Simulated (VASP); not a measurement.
# Hg4Pt (I4/mmm) in VASP: single point with PBEsol

Aim: the single point of Hg4Pt with PBEsol.

All numbers are computed with VASP 6.6.1; they aren't measurements. Logs are shortened: lines on timing, memory, paths and dates and some standing lists are left out, and cuts for length are marked.

**1. The cell of the first run**

The structure is tetragonal, space group I4/mmm (No. 139). Conventional cell: a = 6.042 Å, b = 6.042 Å, c = 6.492 Å, α = 90.00°, β = 90.00°, γ = 90.00°. Hg (site symmetry 2/m) has 2 Pt at 2.68 Å and 6 Hg at 3.02 to 3.25 Å within 3.5 Å. Pt (site symmetry 4/mmm) has 8 Hg at 2.68 Å within 3.5 Å.

**2. Single point, PBEsol (biaxial strain in the a-b plane: -3.0 %, then relaxed in part)**

INCAR

```
SYSTEM = Hg4Pt
PREC = Accurate
ENCUT = 520
EDIFF = 1E-6
ISMEAR = 0
SIGMA = 0.1
LREAL = .FALSE.
LASPH = .TRUE.
NELM = 100
ALGO = Fast
ISIF = 2
LWAVE = .FALSE.
LCHARG = .FALSE.
GGA = PS
NBANDS = 69
```

KPOINTS

```
Automatic mesh
0
G
  6 6 6
  0 0 0
```

POSCAR

```
Hg4Pt
1.0
    6.0420170882      0.0000000000      0.0000000000
    0.0000000000      6.0420170882      0.0000000000
    0.0000000000      0.0000000000      6.4918277803
Hg Pt
8 2
Direct
    0.2500000000      0.2500000000      0.2500000000
    0.7500000000      0.2500000000      0.2500000000
    0.2500000000      0.2500000000      0.7500000000
    0.2500000000      0.7500000000      0.2500000000
    0.7500000000      0.7500000000      0.7500000000
    0.2500000000      0.7500000000      0.7500000000
    0.7500000000      0.7500000000      0.2500000000
    0.7500000000      0.2500000000      0.7500000000
    0.0000000000      0.0000000000      0.0000000000
    0.5000000000      0.5000000000      0.5000000000
```

Potentials or basis: VASP PAW PBE potentials, release 64 (Hg, Pt).

The run is started by

```console
$ cat potpaw_PBE.64/Hg/POTCAR potpaw_PBE.64/Pt/POTCAR > POTCAR
$ mpirun -np 1 vasp_std > vasp.out
```

OUTCAR:

```text
SYSTEM = Hg4Pt
   PREC = Accurate
   ENCUT = 520
   EDIFF = 1E-6
   ISMEAR = 0
   LREAL = .FALSE.
   LASPH = .TRUE.
   NELM = 100
   ISIF = 2
   GGA = PS

 ion  position               nearest neighbor table
   1  0.250  0.250  0.250-   9 2.68  10 2.68   2 3.02   4 3.02   4 3.02   2 3.02   3 3.25   3 3.25

   2  0.750  0.250  0.250-   9 2.68  10 2.68   1 3.02   7 3.02   7 3.02   1 3.02   8 3.25   8 3.25

   3  0.250  0.250  0.750-   9 2.68  10 2.68   6 3.02   8 3.02   6 3.02   8 3.02   1 3.25   1 3.25

   4  0.250  0.750  0.250-   9 2.68  10 2.68   1 3.02   7 3.02   1 3.02   7 3.02   6 3.25   6 3.25

   5  0.750  0.750  0.750-   9 2.68  10 2.68   6 3.02   8 3.02   8 3.02   6 3.02   7 3.25   7 3.25

   6  0.250  0.750  0.750-   9 2.68  10 2.68   3 3.02   5 3.02   3 3.02   5 3.02   4 3.25   4 3.25

   7  0.750  0.750  0.250-   9 2.68  10 2.68   2 3.02   4 3.02   2 3.02   4 3.02   5 3.25   5 3.25

   8  0.750  0.250  0.750-   9 2.68  10 2.68   3 3.02   5 3.02   5 3.02   3 3.02   2 3.25   2 3.25

   9  0.000  0.000  0.000-   1 2.68   2 2.68   3 2.68   4 2.68   5 2.68   6 2.68   7 2.68   8 2.68

  10  0.500  0.500  0.500-   1 2.68   2 2.68   3 2.68   4 2.68   5 2.68   6 2.68   7 2.68   8 2.68

  LATTYP: Found a simple tetragonal cell.
 ALAT       =     6.0420170882
 C/A-ratio  =     1.0744471069

  Lattice vectors:

 A1 = (   6.0420170882,   0.0000000000,   0.0000000000)
 A2 = (   0.0000000000,   6.0420170882,   0.0000000000)
 A3 = (   0.0000000000,   0.0000000000,   6.4918277803)

Analysis of symmetry for initial positions (statically):
=====================================================================
 Subroutine PRICEL returns following result:

  LATTYP: Found a body centered tetragonal cell.
 ALAT       =     6.0420170882
 C/A-ratio  =     1.0744471069

  Lattice vectors:

 A1 = (  -3.0210085441,  -3.0210085441,  -3.2459138901)
 A2 = (   3.0210085441,   3.0210085441,  -3.2459138902)
 A3 = (   3.0210085441,  -3.0210085441,   3.2459138901)

   2 primitive cells build up your supercell.

 Routine SETGRP: Setting up the symmetry group for a
 simple tetragonal supercell.

 Subroutine GETGRP returns: Found 16 space group operations
 (whereof 16 operations were pure point group operations)
 out of a pool of 16 trial point group operations.

The static configuration has the point symmetry D_4h.

Analysis of symmetry for dynamics (positions and initial velocities):
=====================================================================
 Subroutine PRICEL returns following result:

  LATTYP: Found a body centered tetragonal cell.
 ALAT       =     6.0420170882
 C/A-ratio  =     1.0744471069

  Lattice vectors:

 A1 = (  -3.0210085441,  -3.0210085441,  -3.2459138901)
 A2 = (   3.0210085441,   3.0210085441,  -3.2459138902)
 A3 = (   3.0210085441,  -3.0210085441,   3.2459138901)

   2 primitive cells build up your supercell.

 Routine SETGRP: Setting up the symmetry group for a
 simple tetragonal supercell.

 Subroutine GETGRP returns: Found 16 space group operations
 (whereof 16 operations were pure point group operations)
 out of a pool of 16 trial point group operations.

The dynamic configuration has the point symmetry D_4h.

 Subroutine INISYM returns: Found 16 space group operations
 (whereof 16 operations are pure point group operations),
 and found     2 'primitive' translations

----------------------------------------------------------------------------------------

                                     Primitive cell

  volume of cell :     118.4952

  direct lattice vectors                    reciprocal lattice vectors
    -3.021008544 -3.021008544 -3.245913890    -0.000000000 -0.165507642 -0.154039823
     3.021008544  3.021008544 -3.245913890     0.165507642  0.000000000 -0.154039823
     3.021008544 -3.021008544  3.245913890     0.165507642 -0.165507642  0.000000000

  length of vectors
     5.365532800  5.365532800  5.365532800     0.226099638  0.226099638  0.234063152

  position of ions in fractional coordinates (direct lattice)
     0.500000000  1.000000000  0.000000000
     0.500000000  0.500000000  0.500000000
     0.000000000  0.500000000  0.000000000
     1.000000000  1.000000000  0.500000000
     0.000000000  0.000000000  0.000000000

  ion indices of the primitive-cell ions
   primitive index   ion index
                 1           1
                 2           2
                 3           3
                 4           4
                 5           9

----------------------------------------------------------------------------------------

 KPOINTS: Automatic mesh

Automatic generation of k-mesh.
 Grid dimensions read from file:
 generate k-points for:    6    6    6

 Generating k-lattice:

  Cartesian coordinates                     Fractional coordinates (reciprocal lattice)
     0.027584607  0.000000000  0.000000000     0.166666667  0.000000000  0.000000000
     0.000000000  0.027584607  0.000000000     0.000000000  0.166666667  0.000000000
     0.000000000  0.000000000  0.025673304     0.000000000  0.000000000  0.166666667

  Length of vectors
     0.027584607  0.027584607  0.025673304

  Shift w.r.t. Gamma in fractional coordinates (k-lattice)
     0.000000000  0.000000000  0.000000000

 Subroutine IBZKPT returns following result:
 ===========================================

 Found     40 irreducible k-points:

 Following reciprocal coordinates:
            Coordinates               Weight
  0.000000  0.000000  0.000000      1.000000
  0.166667  0.000000  0.000000      4.000000
  0.333333  0.000000  0.000000      4.000000
  0.500000  0.000000  0.000000      2.000000
  0.166667  0.166667  0.000000      4.000000
  0.333333  0.166667  0.000000      8.000000
[... 16 lines left out ...]
  0.333333  0.000000  0.333333      8.000000
  0.500000  0.000000  0.333333      4.000000
 [... further k-points ...]
   k-points           NKPTS =     40   k-points in BZ     NKDIM =     40   number of bands    NBANDS=     69
   number of dos      NEDOS =    301   number of ions     NIONS =     10
   total plane-waves  NPLWV = 110592
   dimension x,y,z NGX =    48 NGY =   48 NGZ =   48
   dimension x,y,z NGXF=    96 NGYF=   96 NGZF=   96
   ions per type =               8   2
   NGX,Y,Z   is equivalent  to a cutoff of  13.21, 13.21, 12.29 a.u.
   NGXF,Y,Z  is equivalent  to a cutoff of  26.41, 26.41, 24.58 a.u.
 SYSTEM =  Hg4Pt
   PREC   = accura    normal or accurate (medium, high low for compatibility)
   ISTART =      0    job   : 0-new  1-cont  2-samecut
   ICHARG =      2    charge: 1-file 2-atom 10-const
   ISPIN  =      1    spin polarized calculation?
   LNONCOLLINEAR =      F non collinear calculations
   LSORBIT =      F    spin-orbit coupling
   LASPH  =      T    aspherical Exc in radial PAW
   ENCUT  =  520.0 eV  38.22 Ry    6.18 a.u.  11.23 11.23 12.07*2*pi/ulx,y,z
   NELM   =    100;   NELMIN=  2; NELMDL= -5     # of ELM steps
   EDIFF  = 0.1E-05   stopping-criterion for ELM
   LREAL  =      F    real-space projection
   EDIFFG = 0.1E-04   stopping-criterion for IOM
   NSW    =      0    number of steps for IOM
   IBRION =     -1    ionic relax: 0-MD 1-quasi-New 2-CG
   NFREE  =      0    steps in history (QN), initial steepest desc. (CG)
   ISIF   =      2    stress and relaxation
   ISYM   =      2    0-nonsym 1-usesym 2-fastsym
   POTIM  = 0.5000    time-step for ionic-motion
   TEBEG  =    0.0;   TEEND  =   0.0 temperature during run
   PSTRESS=    0.0 pullay stress
   NELECT =     116.0000    total number of electrons
   NUPDOWN=      -1.0000    fix difference up-down
   EMIN   =  10.00;   EMAX   =-10.00  energy-range for DOS
   EFERMI =   0.00;   METHOD = LEGACY
   ISMEAR =     0;   SIGMA  =   0.10  broadening in eV -4-tet -1-fermi 0-gaus
   EFERMI_NEDOS =   21; number of points for ismear=-14 and -15
   IALGO  =     68    algorithm
   IMIX   =      4    mixing-type and parameters
     AMIX     =   0.40;   BMIX     =  1.00
     AMIX_MAG =   1.60;   BMIX_MAG =  1.00
  volume/ion in A,a.u.               =      23.70       159.93
  Fermi-wavevector in a.u.,A,eV,Ry     =   1.290181  2.438088 22.647798  1.664566
  Thomas-Fermi vector in A             =   2.422028
   LORBIT       =      0    0 simple, 1 ext, 2 COOP (PROOUT), +10 PAW based schemes
   GGA     = PS    functional components
   LHFCALC =     F    Hartree Fock is set to
   AEXX    =    0.0000 exact exchange contribution
   IVDW    =     0    specifies the selected vdW correction
   LEPSILON=     F    determine dielectric tensor
   LRPA    =     F    only Hartree local field effects (RPA)
 non-spin polarized calculation
 RMM-DIIS sequential band-by-band and
 Gauss-broadening in eV      SIGMA  =   0.10
  energy-cutoff  :      520.00
  volume of cell :      236.99
 maximum number of plane-waves:      6412
 NGX is ok and might be reduce to    48
   NGX = 23   NGY = 23   NGZ = 25

 number of electron     116.0000027 magnetization

 Free energy of the ion-electron system (eV)
  ---------------------------------------------------
  ext. energy  EPLUGINS =         0.00000000
  ---------------------------------------------------
  free energy    TOTEN  =       -19.48601946 eV

  energy without entropy =      -19.48005139  energy(sigma->0) =      -19.48303542

 E-fermi :   3.2813     XC(G=0): -10.7832

 val. band max:        3.2621543342   @ k =   0.1667   0.1667   0.0000
 cond. band min:       3.3225082120   @ k =   0.1667   0.0000   0.1667
 fundamental gap:      0.0603538778
 Fermi energy:         3.2813303977

 k-point     1 :       0.0000    0.0000    0.0000
  band No.  band energies     occupation
      1      -6.4410      2.00000
      2      -5.1731      2.00000
      3      -5.1349      2.00000
      4      -5.1349      2.00000
      5      -5.0514      2.00000
      6      -4.9754      2.00000
[... 61 lines left out ...]
     68       7.7543      0.00000
     69       8.2272      0.00000
[... 1654 lines left out ...]
     68       8.6406      0.00000
     69       8.6940      0.00000

 [... further k-points ...]

------------------------ aborting loop because EDIFF is reached ----------------------------------------

  FORCE on cell =-STRESS in cart. coord.  units (eV):
  Direction    XX          YY          ZZ          XY          YZ          ZX
  --------------------------------------------------------------------------------------
  -------------------------------------------------------------------------------------
  Total        4.9284876      4.9284876      0.8284063      0.0000000      0.0000000      0.0000000
  in kB       33.3191076     33.3191076      5.6004519      0.0000000      0.0000000      0.0000000
  external PRESSURE =      24.0795557 kB  Pullay stress =       0.0000000 kB

 VOLUME and BASIS-vectors are now :
 -----------------------------------------------------------------------------
  energy-cutoff  :      520.00
  volume of cell :      236.99
      direct lattice vectors                 reciprocal lattice vectors
     6.042017088  0.000000000  0.000000000     0.165507642  0.000000000  0.000000000
     0.000000000  6.042017088  0.000000000     0.000000000  0.165507642  0.000000000
     0.000000000  0.000000000  6.491827780     0.000000000  0.000000000  0.154039823

 POSITION                                       TOTAL-FORCE (eV/Angst)
 -----------------------------------------------------------------------------------
      1.51050      1.51050      1.62296        -0.000000      0.000000     -0.000000
      4.53151      1.51050      1.62296         0.000000      0.000000     -0.000000
      1.51050      1.51050      4.86887        -0.000000      0.000000      0.000000
      1.51050      4.53151      1.62296        -0.000000      0.000000     -0.000000
      4.53151      4.53151      4.86887        -0.000000      0.000000      0.000000
      1.51050      4.53151      4.86887         0.000000     -0.000000      0.000000
      4.53151      4.53151      1.62296        -0.000000      0.000000     -0.000000
      4.53151      1.51050      4.86887        -0.000000      0.000000      0.000000
      0.00000      0.00000      0.00000        -0.000000      0.000000     -0.000000
      3.02101      3.02101      3.24591        -0.000000     -0.000000     -0.000000
 -----------------------------------------------------------------------------------
    total drift:                               -0.000000     -0.000000     -0.000000

  FREE ENERGIE OF THE ION-ELECTRON SYSTEM (eV)
  ---------------------------------------------------
  free  energy   TOTEN  =       -19.4860194587 eV

  energy  without entropy=      -19.4800513869  energy(sigma->0) =      -19.48303542
```

Wall time 16 min (1 thread of Intel Xeon 8259CL, shared host); peak memory 0.64 GiB.

What came out:

| Quantity | Value |
| --- | --- |
| Free energy | -19.4860 eV |
| Pressure | 2.4 GPa |
| Band gap on the k mesh | zero (bands 58 and 59 overlap by 0.59 eV) |

Stress tensor (GPa, compression positive):
```
3.33 0.00 0.00
0.00 3.33 0.00
0.00 0.00 0.56
```

Caveat: the cell differs from its parent crystal (biaxial strain in the a-b plane: -3.0 %, then relaxed in part); the PAW data sets were made with another functional, which shifts forces and pressure a little; spin-orbit coupling is left out, which moves the levels of the heavy elements.

The gap in the log of VASP goes by the Fermi energy; the results here count the filled bands.